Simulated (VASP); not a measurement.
# Cu2Te (P6/mmm) in VASP: a series of runs

Cu2Te is run at these levels: LDA, BLYP+D3(BJ), PBEsol; tasks: single point, relaxation of cell and atoms.

Everything below comes from runs of VASP 6.6.1. Logs are shortened: lines on timing, memory, paths and dates and some standing lists are left out, and cuts for length are marked.

## Step 1: The cell of the first run

Symmetry: P6/mmm, No. 191, hexagonal system. Conventional cell: a = 4.149 Å, b = 4.149 Å, c = 8.387 Å, α = 90.00°, β = 90.00°, γ = 120.00°. Within 3.2 Å of Cu (site symmetry 3m) lie 4 Cu at 2.40 to 2.45 Å and 3 Te at 2.61 Å. Te (site symmetry 6mm) has 6 Cu at 2.61 Å within 3.4 Å.

## Step 2: Single point, LDA

Contents of INCAR:

```
ALGO     = Normal         # electronic algorithm
EDIFF    = 1E-6           # SCF threshold, eV
ENCUT    = 520            # plane-wave cutoff, eV
GGA      = CA             # functional
ISIF     = 2              # what is computed and relaxed
ISMEAR   = -1             # smearing method
LASPH    = True           # aspherical terms in the spheres
LCHARG   = False          # write CHGCAR
LREAL    = False          # projectors in reciprocal space
LWAVE    = False          # write WAVECAR
NBANDS   = 37             # bands
NELM     = 80             # most SCF steps
PREC     = Accurate       # precision mode
SIGMA    = 0.02           # smearing width, eV
```

Contents of KPOINTS:

```
k-points
0
Gamma
  5 5 2
```

Contents of POSCAR:

```
Cu2Te
1.0
    4.1492911543      0.0000000000      0.0000000000
   -2.0746455771      3.5933915473      0.0000000000
    0.0000000000      0.0000000000      8.3868040811
Cu Te
4 2
Direct
    0.6666666667      0.3333333333      0.1463322931
    0.3333333333      0.6666666667      0.1463322931
    0.3333333333      0.6666666667      0.8536677069
    0.6666666667      0.3333333333      0.8536677069
    0.0000000000      0.0000000000      0.2695152169
    0.0000000000      0.0000000000      0.7304847831
```

Potentials or basis: VASP PAW LDA potentials, release 64 (Cu, Te).

Launch:

```
> cat potpaw_LDA.64/Cu/POTCAR potpaw_LDA.64/Te/POTCAR > POTCAR
> mpirun -np 1 vasp_std > vasp.out
```

OUTCAR:

```text
EDIFF = 1E-6
   ENCUT = 520
   GGA = CA
   ISIF = 2
   ISMEAR = -1
   LASPH = True
   LREAL = False
   NELM = 80
   PREC = Accurate

 ion  position               nearest neighbor table
   1  0.667  0.333  0.146-   2 2.40   2 2.40   2 2.40   4 2.45   5 2.61   5 2.61   5 2.61
   2  0.333  0.667  0.146-   1 2.40   1 2.40   1 2.40   3 2.45   5 2.61   5 2.61   5 2.61
   3  0.333  0.667  0.854-   4 2.40   4 2.40   4 2.40   2 2.45   6 2.61   6 2.61   6 2.61
   4  0.667  0.333  0.854-   3 2.40   3 2.40   3 2.40   1 2.45   6 2.61   6 2.61   6 2.61
   5  0.000  0.000  0.270-   1 2.61   2 2.61   2 2.61   1 2.61   1 2.61   2 2.61
   6  0.000  0.000  0.730-   3 2.61   4 2.61   3 2.61   4 2.61   4 2.61   3 2.61

  LATTYP: Found a hexagonal cell.
 ALAT       =     4.1492911543
 C/A-ratio  =     2.0212618901

  Lattice vectors:

 A1 = (   4.1492911543,   0.0000000000,   0.0000000000)
 A2 = (  -2.0746455771,   3.5933915473,   0.0000000000)
 A3 = (   0.0000000000,   0.0000000000,   8.3868040811)

Analysis of symmetry for initial positions (statically):
=====================================================================
 Subroutine PRICEL returns:
 Original cell was already a primitive cell.

 Routine SETGRP: Setting up the symmetry group for a
 hexagonal supercell.

 Subroutine GETGRP returns: Found 24 space group operations
 (whereof 24 operations were pure point group operations)
 out of a pool of 24 trial point group operations.

The static configuration has the point symmetry D_6h.

Analysis of symmetry for dynamics (positions and initial velocities):
=====================================================================
 Subroutine PRICEL returns:
 Original cell was already a primitive cell.

 Routine SETGRP: Setting up the symmetry group for a
 hexagonal supercell.

 Subroutine GETGRP returns: Found 24 space group operations
 (whereof 24 operations were pure point group operations)
 out of a pool of 24 trial point group operations.

The dynamic configuration has the point symmetry D_6h.

 Subroutine INISYM returns: Found 24 space group operations
 (whereof 24 operations are pure point group operations),
 and found     1 'primitive' translations

----------------------------------------------------------------------------------------

                                     Primitive cell

  volume of cell :     125.0475

  direct lattice vectors                    reciprocal lattice vectors
     4.149291154  0.000000000  0.000000000     0.241005021  0.139144314  0.000000000
    -2.074645577  3.593391547  0.000000000     0.000000000  0.278288627  0.000000000
     0.000000000  0.000000000  8.386804081     0.000000000  0.000000000  0.119234930

  length of vectors
     4.149291154  4.149291154  8.386804081     0.278288627  0.278288627  0.119234930

  position of ions in fractional coordinates (direct lattice)
     0.666666667  0.333333333  0.146332293
     0.333333333  0.666666667  0.146332293
     0.333333333  0.666666667  0.853667707
     0.666666667  0.333333333  0.853667707
     0.000000000  0.000000000  0.269515217
     0.000000000  0.000000000  0.730484783

  ion indices of the primitive-cell ions
   primitive index   ion index
                 1           1
                 2           2
                 3           3
                 4           4
                 5           5
                 6           6

----------------------------------------------------------------------------------------

 KPOINTS: k-points

Automatic generation of k-mesh.
 Grid dimensions read from file:
 generate k-points for:    5    5    2

 Generating k-lattice:

  Cartesian coordinates                     Fractional coordinates (reciprocal lattice)
     0.048201004  0.027828863  0.000000000     0.200000000 -0.000000000  0.000000000
     0.000000000  0.055657725  0.000000000     0.000000000  0.200000000  0.000000000
     0.000000000  0.000000000  0.059617465     0.000000000  0.000000000  0.500000000

  Length of vectors
     0.055657725  0.055657725  0.059617465

  Shift w.r.t. Gamma in fractional coordinates (k-lattice)
     0.000000000  0.000000000  0.000000000

 Subroutine IBZKPT returns following result:
 ===========================================

 Found     10 irreducible k-points:

 Following reciprocal coordinates:
            Coordinates               Weight
  0.000000  0.000000  0.000000      1.000000
  0.200000  0.000000  0.000000      6.000000
  0.400000  0.000000  0.000000      6.000000
  0.200000  0.200000  0.000000      6.000000
  0.400000  0.200000  0.000000      6.000000
  0.000000  0.000000  0.500000      1.000000
  0.200000  0.000000  0.500000      6.000000
  0.400000  0.000000  0.500000      6.000000
  0.200000  0.200000  0.500000      6.000000
  0.400000  0.200000  0.500000      6.000000
   k-points           NKPTS =     10   k-points in BZ     NKDIM =     10   number of bands    NBANDS=     37
   number of dos      NEDOS =    301   number of ions     NIONS =      6
   total plane-waves  NPLWV =  65536
   dimension x,y,z NGX =    32 NGY =   32 NGZ =   64
   dimension x,y,z NGXF=    64 NGYF=   64 NGZF=  128
   ions per type =               4   2
   NGX,Y,Z   is equivalent  to a cutoff of  12.82, 12.82, 12.69 a.u.
   NGXF,Y,Z  is equivalent  to a cutoff of  25.64, 25.64, 25.37 a.u.
 SYSTEM =  unknown system
   PREC   = accura    normal or accurate (medium, high low for compatibility)
   ISTART =      0    job   : 0-new  1-cont  2-samecut
   ICHARG =      2    charge: 1-file 2-atom 10-const
   ISPIN  =      1    spin polarized calculation?
   LNONCOLLINEAR =      F non collinear calculations
   LSORBIT =      F    spin-orbit coupling
   LASPH  =      T    aspherical Exc in radial PAW
   ENCUT  =  520.0 eV  38.22 Ry    6.18 a.u.   7.71  7.71 15.59*2*pi/ulx,y,z
   NELM   =     80;   NELMIN=  2; NELMDL= -5     # of ELM steps
   EDIFF  = 0.1E-05   stopping-criterion for ELM
   LREAL  =      F    real-space projection
   EDIFFG = 0.1E-04   stopping-criterion for IOM
   NSW    =      0    number of steps for IOM
   IBRION =     -1    ionic relax: 0-MD 1-quasi-New 2-CG
   NFREE  =      0    steps in history (QN), initial steepest desc. (CG)
   ISIF   =      2    stress and relaxation
   ISYM   =      2    0-nonsym 1-usesym 2-fastsym
   POTIM  = 0.5000    time-step for ionic-motion
   TEBEG  =    0.0;   TEEND  =   0.0 temperature during run
   PSTRESS=    0.0 pullay stress
   NELECT =      56.0000    total number of electrons
   NUPDOWN=      -1.0000    fix difference up-down
   EMIN   =  10.00;   EMAX   =-10.00  energy-range for DOS
   EFERMI =   0.00;   METHOD = LEGACY
   ISMEAR =    -1;   SIGMA  =   0.02  broadening in eV -4-tet -1-fermi 0-gaus
   EFERMI_NEDOS =   21; number of points for ismear=-14 and -15
   IALGO  =     38    algorithm
   IMIX   =      4    mixing-type and parameters
     AMIX     =   0.40;   BMIX     =  1.00
     AMIX_MAG =   1.60;   BMIX_MAG =  1.00
  volume/ion in A,a.u.               =      20.84       140.64
  Fermi-wavevector in a.u.,A,eV,Ry     =   1.252504  2.366890 21.344368  1.568767
  Thomas-Fermi vector in A             =   2.386401
   LORBIT       =      0    0 simple, 1 ext, 2 COOP (PROOUT), +10 PAW based schemes
   GGA     = CA    functional components
   LHFCALC =     F    Hartree Fock is set to
   AEXX    =    0.0000 exact exchange contribution
   IVDW    =     0    specifies the selected vdW correction
   LEPSILON=     F    determine dielectric tensor
   LRPA    =     F    only Hartree local field effects (RPA)
 non-spin polarized calculation
  energy-cutoff  :      520.00
  volume of cell :      125.05
 maximum number of plane-waves:      3381
 NGX is ok and might be reduce to    32
   NGX = 15   NGY = 15   NGZ = 31

 number of electron      56.0000028 magnetization

 Free energy of the ion-electron system (eV)
  ---------------------------------------------------
  ext. energy  EPLUGINS =         0.00000000
  ---------------------------------------------------
  free energy    TOTEN  =       -25.47612478 eV

  energy without entropy =      -25.47327826  energy(sigma->0) =      -25.47470152

 E-fermi :   5.5921     XC(G=0): -10.2095

 val. band max:        5.5008925012   @ k =   0.4000   0.2000   0.0000
 cond. band min:       5.6217081781   @ k =   0.2000   0.0000   0.0000
 fundamental gap:      0.1208156769
 Fermi energy:         5.5921236081

 k-point     1 :       0.0000    0.0000    0.0000
  band No.  band energies     occupation
      1      -7.2637      2.00000
      2      -6.8926      2.00000
      3      -0.3216      2.00000
      4       0.9411      2.00000
      5       0.9411      2.00000
      6       1.0978      2.00000
[... 29 lines left out ...]
     36      11.5351      0.00000
     37      11.6928      0.00000

 k-point     2 :       0.2000    0.0000    0.0000
  band No.  band energies     occupation
      1      -6.9676      2.00000
      2      -6.6220      2.00000
      3      -0.4325      2.00000
      4       0.3961      2.00000
      5       0.6503      2.00000
      6       0.9610      2.00000
[... 29 lines left out ...]
     36      11.5188      0.00000
     37      11.8274      0.00000

 k-point     3 :       0.4000    0.0000    0.0000
  band No.  band energies     occupation
      1      -6.3697      2.00000
      2      -6.0892      2.00000
      3      -1.2110      2.00000
      4      -0.5453      2.00000
      5       0.9311      2.00000
      6       0.9355      2.00000
[... 29 lines left out ...]
     36      12.3043      0.00000
     37      13.1591      0.00000
[... 201 lines left out ...]
 k-point     9 :       0.2000    0.2000    0.5000
  band No.  band energies     occupation
      1      -6.3727      2.00000
      2      -6.3591      2.00000
      3      -0.7892      2.00000
      4      -0.2642      2.00000
      5       0.9608      2.00000
      6       0.9793      2.00000
[... 29 lines left out ...]
     36      11.3652      0.00000
     37      12.2640      0.00000

 k-point    10 :       0.4000    0.2000    0.5000
  band No.  band energies     occupation
      1      -6.0605      2.00000
      2      -6.0258      2.00000
      3      -0.9685      2.00000
      4      -0.5171      2.00000
      5       0.4090      2.00000
      6       0.5878      2.00000
[... 29 lines left out ...]
     36      13.4048      0.00000
     37      13.7043      0.00000

------------------------ aborting loop because EDIFF is reached ----------------------------------------

  FORCE on cell =-STRESS in cart. coord.  units (eV):
  Direction    XX          YY          ZZ          XY          YZ          ZX
  --------------------------------------------------------------------------------------
  -------------------------------------------------------------------------------------
  Total        0.3169423      0.3169423      0.1477692      0.0000000     -0.0000000      0.0000000
  in kB        4.0608400      4.0608400      1.8933006      0.0000000     -0.0000000      0.0000000
  external PRESSURE =       3.3383268 kB  Pullay stress =       0.0000000 kB

 VOLUME and BASIS-vectors are now :
 -----------------------------------------------------------------------------
  energy-cutoff  :      520.00
  volume of cell :      125.05
      direct lattice vectors                 reciprocal lattice vectors
     4.149291154  0.000000000  0.000000000     0.241005021  0.139144314  0.000000000
    -2.074645577  3.593391547  0.000000000     0.000000000  0.278288627  0.000000000
     0.000000000  0.000000000  8.386804081     0.000000000  0.000000000  0.119234930

 POSITION                                       TOTAL-FORCE (eV/Angst)
 -----------------------------------------------------------------------------------
      2.07465      1.19780      1.22726         0.000000      0.000000      0.005543
     -0.00000      2.39559      1.22726        -0.000000     -0.000000      0.005543
     -0.00000      2.39559      7.15954        -0.000000      0.000000     -0.005543
      2.07465      1.19780      7.15954         0.000000      0.000000     -0.005543
      0.00000      0.00000      2.26037        -0.000000      0.000000      0.024768
      0.00000      0.00000      6.12643        -0.000000      0.000000     -0.024768
 -----------------------------------------------------------------------------------
    total drift:                               -0.000000      0.000000     -0.000000

  FREE ENERGIE OF THE ION-ELECTRON SYSTEM (eV)
  ---------------------------------------------------
  free  energy   TOTEN  =       -25.4761247774 eV

  energy  without entropy=      -25.4732782580  energy(sigma->0) =      -25.47470152
```

It took 46 s on 1 thread of Intel Xeon Platinum 8259CL at 2.50GHz (Skylake/Cascade Lake), shared host; peak memory 0.21 GiB.

Results:

* Free energy: -25.4761 eV
* Pressure: 0.3 GPa
* Largest force: 0.025 eV/Å
* Band gap on the k mesh: zero (bands 28 and 29 overlap by 1.04 eV)

Forces in eV/Å, atoms in the order of the input:
```
Cu   0.000  0.000  0.006
Cu   0.000  0.000  0.006
Cu   0.000  0.000 -0.006
Cu   0.000  0.000 -0.006
Te   0.000  0.000  0.025
Te   0.000  0.000 -0.025
```

Stress tensor (GPa, compression positive):
```
0.41 0.00 0.00
0.00 0.41 0.00
0.00 0.00 0.19
```

Levels at points of the mesh, in eV from the Fermi level:
| k point | band 25 | band 26 | band 27 | band 28 | band 29 | band 30 | band 31 | band 32 |
| --- | --- | --- | --- | --- | --- | --- | --- | --- |
| (0.00, 0.00, 0.00) | -0.12 | 0.51 | 0.51 | 0.77 | 0.77 | 2.07 | 2.21 | 3.04 |
| (0.00, 0.00, 0.50) | 0.60 | 0.60 | 0.67 | 0.67 | 1.30 | 1.62 | 2.77 | 3.08 |

Caveat: the k points lie up to 0.37 Å⁻¹ apart, too coarse for converged energies and pressures of a metal; spin-orbit coupling is left out, which moves the levels of the heavy elements.

(Continued in part 2 of 2.)

The gap in the log of VASP goes by the Fermi energy; the results here count the filled bands.